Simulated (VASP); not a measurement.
# TiW (Cmmm) in VASP: electric field gradients with LDA

Aim: the electric field gradients of TiW with LDA.

Program: VASP 6.6.1. These are calculated values, not measurements. Logs are shortened: lines on timing, memory, paths and dates and some standing lists are left out, and cuts for length are marked.

### 1 The cell of the first run

The structure is orthorhombic, space group Cmmm (No. 65). Conventional cell: a = 3.187 Å, b = 4.509 Å, c = 4.468 Å, α = 90.00°, β = 90.00°, γ = 90.00°. Within 3.6 Å of Ti (site symmetry mmm) lie 8 W at 2.74 to 3.17 Å and 6 Ti at 2.76 to 3.19 Å. W (site symmetry mmm) has 8 Ti at 2.74 to 3.17 Å and 6 W at 2.76 to 3.19 Å within 3.6 Å.

### 2 Electric field gradients, LDA

The input, INCAR:

```
PREC = Accurate
ENCUT = 520
EDIFF = 1E-8
ISMEAR = -1
SIGMA = 0.05
LREAL = False
LASPH = True
NELM = 100
ALGO = Normal
ISIF = 2
LWAVE = False
LCHARG = False
LEFG = True
NBANDS = 20
```

The input, KPOINTS:

```
regular mesh
0
Gamma
  11 11 7
```

The input, POSCAR:

```
TiW
1.0
    1.5937252200     -2.2546343387      0.0000000000
    1.5937252200      2.2546343387      0.0000000000
    0.0000000000      0.0000000000      4.4681168022
Ti W
1 1
Direct
    0.0000000000      0.0000000000      0.0000000000
    0.5000000000      0.5000000000      0.5000000000
```

Potentials or basis: VASP PAW LDA potentials, release 64 (Ti_sv, W_sv).

Command:

```sh
$ cat potpaw_LDA.64/Ti_sv/POTCAR potpaw_LDA.64/W_sv/POTCAR > POTCAR
$ mpirun -np 1 vasp_std > vasp.out
```

OUTCAR:

```text
PREC = Accurate
   ENCUT = 520
   EDIFF = 1E-8
   ISMEAR = -1
   LREAL = False
   LASPH = True
   NELM = 100
   ISIF = 2

 ion  position               nearest neighbor table
   1  0.000  0.000  0.000-   2 2.74   2 2.74   2 2.74   2 2.74   2 3.17   2 3.17   2 3.17   2 3.17

   2  0.500  0.500  0.500-   1 2.74   1 2.74   1 2.74   1 2.74   1 3.17   1 3.17   1 3.17   1 3.17

  LATTYP: Found a base centered orthorhombic cell.
 ALAT       =     3.1874504400
 B/A-ratio  =     1.4146945222
 C/A-ratio  =     1.4017839293

  Lattice vectors:

 A1 = (   1.5937252200,  -2.2546343387,   0.0000000000)
 A2 = (   1.5937252200,   2.2546343387,   0.0000000000)
 A3 = (   0.0000000000,   0.0000000000,   4.4681168022)

Analysis of symmetry for initial positions (statically):
=====================================================================
 Subroutine PRICEL returns:
 Original cell was already a primitive cell.

 Routine SETGRP: Setting up the symmetry group for a
 base centered orthorhombic supercell.

 Subroutine GETGRP returns: Found  8 space group operations
 (whereof  8 operations were pure point group operations)
 out of a pool of  8 trial point group operations.

The static configuration has the point symmetry D_2h.

Analysis of symmetry for dynamics (positions and initial velocities):
=====================================================================
 Subroutine PRICEL returns:
 Original cell was already a primitive cell.

 Routine SETGRP: Setting up the symmetry group for a
 base centered orthorhombic supercell.

 Subroutine GETGRP returns: Found  8 space group operations
 (whereof  8 operations were pure point group operations)
 out of a pool of  8 trial point group operations.

The dynamic configuration has the point symmetry D_2h.

 Subroutine INISYM returns: Found  8 space group operations
 (whereof  8 operations are pure point group operations),
 and found     1 'primitive' translations

----------------------------------------------------------------------------------------

                                     Primitive cell

  volume of cell :      32.1103

  direct lattice vectors                    reciprocal lattice vectors
     1.593725220 -2.254634339  0.000000000     0.313730368 -0.221765451  0.000000000
     1.593725220  2.254634339  0.000000000     0.313730368  0.221765451  0.000000000
[... 115 lines left out ...]
   LRPA    =     F    only Hartree local field effects (RPA)
 non-spin polarized calculation
  energy-cutoff  :      520.00
  volume of cell :       32.11
 maximum number of plane-waves:       879
 NGX is ok and might be reduce to    24
   NGX = 11   NGY = 11   NGZ = 17

 number of electron      25.9999999 magnetization

 Free energy of the ion-electron system (eV)
  ---------------------------------------------------
  ext. energy  EPLUGINS =         0.00000000
  ---------------------------------------------------
  free energy    TOTEN  =       -22.72263387 eV

  energy without entropy =      -22.69908545  energy(sigma->0) =      -22.71085966

 E-fermi :   9.5204     XC(G=0): -12.9760

 val. band max:        9.5137416580   @ k =   0.0909   0.0000   0.4286
 cond. band min:       9.5261178482   @ k =  -0.1818   0.0909   0.0000
 fundamental gap:      0.0123761901
 Fermi energy:         9.5203789318

 k-point     1 :       0.0000    0.0000    0.0000
  band No.  band energies     occupation
      1     -63.4179      2.00000
      2     -46.1180      2.00000
      3     -27.9623      2.00000
      4     -27.5336      2.00000
      5     -27.3427      2.00000
      6     -22.6532      2.00000
[... 541 lines left out ...]
     19      14.8735      0.00000
     20      15.9356      0.00000

 [... further k-points ...]
[... 5 lines left out ...]
  --------------------------------------------------------------------------------------
  -------------------------------------------------------------------------------------
  Total       -2.0931224     -1.8492156     -1.9751921      0.0000000      0.0000000      0.0000000
  in kB     -104.4386228    -92.2686261    -98.5543626      0.0000000      0.0000000      0.0000000
  external PRESSURE =     -98.4205372 kB  Pullay stress =       0.0000000 kB

 VOLUME and BASIS-vectors are now :
 -----------------------------------------------------------------------------
  energy-cutoff  :      520.00
  volume of cell :       32.11
      direct lattice vectors                 reciprocal lattice vectors
     1.593725220 -2.254634339  0.000000000     0.313730368 -0.221765451  0.000000000
     1.593725220  2.254634339  0.000000000     0.313730368  0.221765451  0.000000000
     0.000000000  0.000000000  4.468116802     0.000000000  0.000000000  0.223807936

 POSITION                                       TOTAL-FORCE (eV/Angst)
 -----------------------------------------------------------------------------------
      0.00000      0.00000      0.00000         0.000000      0.000000      0.000000
      1.59373      0.00000      2.23406        -0.000000     -0.000000      0.000000
 -----------------------------------------------------------------------------------
    total drift:                                0.000000      0.000000     -0.000000

  FREE ENERGIE OF THE ION-ELECTRON SYSTEM (eV)
  ---------------------------------------------------
  free  energy   TOTEN  =       -22.7226338681 eV

  energy  without entropy=      -22.6990854539  energy(sigma->0) =      -22.71085966

 Electric field gradients (V/A^2)
---------------------------------------------------------------------
 ion       V_xx      V_yy      V_zz      V_xy      V_xz      V_yz
---------------------------------------------------------------------
   1       8.886    25.137   -34.023    -0.000     0.000    -0.000
   2     -32.575  -143.879   176.454     0.000    -0.000    -0.000
---------------------------------------------------------------------

 Electric field gradients after diagonalization (V/A^2)
 (convention: |V_zz| > |V_xx| > |V_yy|)
----------------------------------------------------------------------
 ion       V_xx      V_yy      V_zz     asymmetry (V_yy - V_xx)/ V_zz
----------------------------------------------------------------------
   1      25.137     8.886   -34.023       0.478
   2    -143.879   -32.575   176.454       0.631
----------------------------------------------------------------------

           NMR quadrupolar parameters

 Cq : quadrupolar parameter    Cq=e*Q*V_zz/h
 eta: asymmetry parameters     (V_yy - V_xx)/ V_zz
 Q  : nuclear electric quadrupole moment in mb (millibarn)
----------------------------------------------------------------------
 ion       Cq(MHz)       eta       Q (mb)
----------------------------------------------------------------------
   1      -0.082       0.478       1.000
   2       0.427       0.631       1.000
----------------------------------------------------------------------
```

OSZICAR:

```text
N       E                     dE             d eps       ncg     rms          rms(c)
DAV:   1     0.273109580652E+03    0.27311E+03   -0.14674E+04  5768   0.157E+03
DAV:   2    -0.991371707852E+01   -0.28302E+03   -0.27675E+03  6052   0.458E+02
DAV:   3    -0.240634967139E+02   -0.14150E+02   -0.13734E+02  7832   0.996E+01
DAV:   4    -0.245200783902E+02   -0.45658E+00   -0.45486E+00  6716   0.145E+01
DAV:   5    -0.245334279157E+02   -0.13350E-01   -0.13348E-01  7656   0.213E+00    0.210E+01
DAV:   6    -0.235749615210E+02    0.95847E+00   -0.11193E+01  6224   0.250E+01    0.101E+01
DAV:   7    -0.231960399916E+02    0.37892E+00   -0.11363E+01  6800   0.199E+01    0.557E+00
DAV:   8    -0.227197800479E+02    0.47626E+00   -0.18527E+00  6316   0.856E+00    0.103E+00
DAV:   9    -0.227233709541E+02   -0.35909E-02   -0.87757E-02  7912   0.166E+00    0.799E-01
DAV:  10    -0.227228315525E+02    0.53940E-03   -0.18933E-02  6332   0.129E+00    0.102E-01
DAV:  11    -0.227226363005E+02    0.19525E-03   -0.90171E-04  6104   0.339E-01    0.838E-02
DAV:  12    -0.227226431396E+02   -0.68391E-05   -0.11781E-04  6404   0.801E-02    0.332E-02
DAV:  13    -0.227226339567E+02    0.91829E-05   -0.31254E-05  6612   0.387E-02    0.705E-03
DAV:  14    -0.227226339420E+02    0.14677E-07   -0.12910E-06  6352   0.951E-03    0.273E-03
DAV:  15    -0.227226338712E+02    0.70788E-07   -0.42454E-07  7620   0.491E-03    0.379E-04
DAV:  16    -0.227226338681E+02    0.31118E-08   -0.22254E-08  4452   0.130E-03
   1 F= -.22722634E+02 E0= -.22710860E+02  d E =-.235484E-01
```

stdout:

```text
POSCAR found type information on POSCAR TiW
 POSCAR found :  2 types and       2 ions
 scaLAPACK will be used
 LDA part: xc-table for (Slater(with rela. corr.)+CA(PZ))
 , standard interpolation
 POSCAR, INCAR and KPOINTS ok, starting setup
 FFT: planning ... GRIDC
 FFT: planning ... GRID_SOFT
 FFT: planning ... GRID
 WAVECAR not read
 entering main loop
ion   1

ion   2
```

It took 62 s on 1 thread of Intel Xeon 6975P-C, shared host; peak memory 0.22 GiB.

What came out:

- Free energy: -22.7226 eV
- Pressure: -9.8 GPa
- Band gap on the k mesh: zero (band 13 reaches 10.75 eV, above the bottom of band 14 at 8.89 eV)

Levels at points of the mesh, in eV from the Fermi level:
| k point | band 9 | band 10 | band 11 | band 12 | band 13 | band 14 | band 15 | band 16 | band 17 | band 18 |
| --- | --- | --- | --- | --- | --- | --- | --- | --- | --- | --- |
| (0.00, 0.00, 0.00) | -7.57 | -4.05 | -2.05 | 0.30 | 0.44 | 0.62 | 1.62 | 2.86 | 2.92 | 2.97 |

Electric field gradients, principal values (V/Å²):
```tsv
atom	least	middle	greatest (by size)
1 Ti	8.886	25.137	-34.023
2 W	-32.575	-143.879	176.454
```

Caveat: without QUAD_EFG the Cq values of the log hold for a quadrupole moment of 1 mb, not for the nuclei; spin-orbit coupling is left out, which moves the levels of the heavy elements.
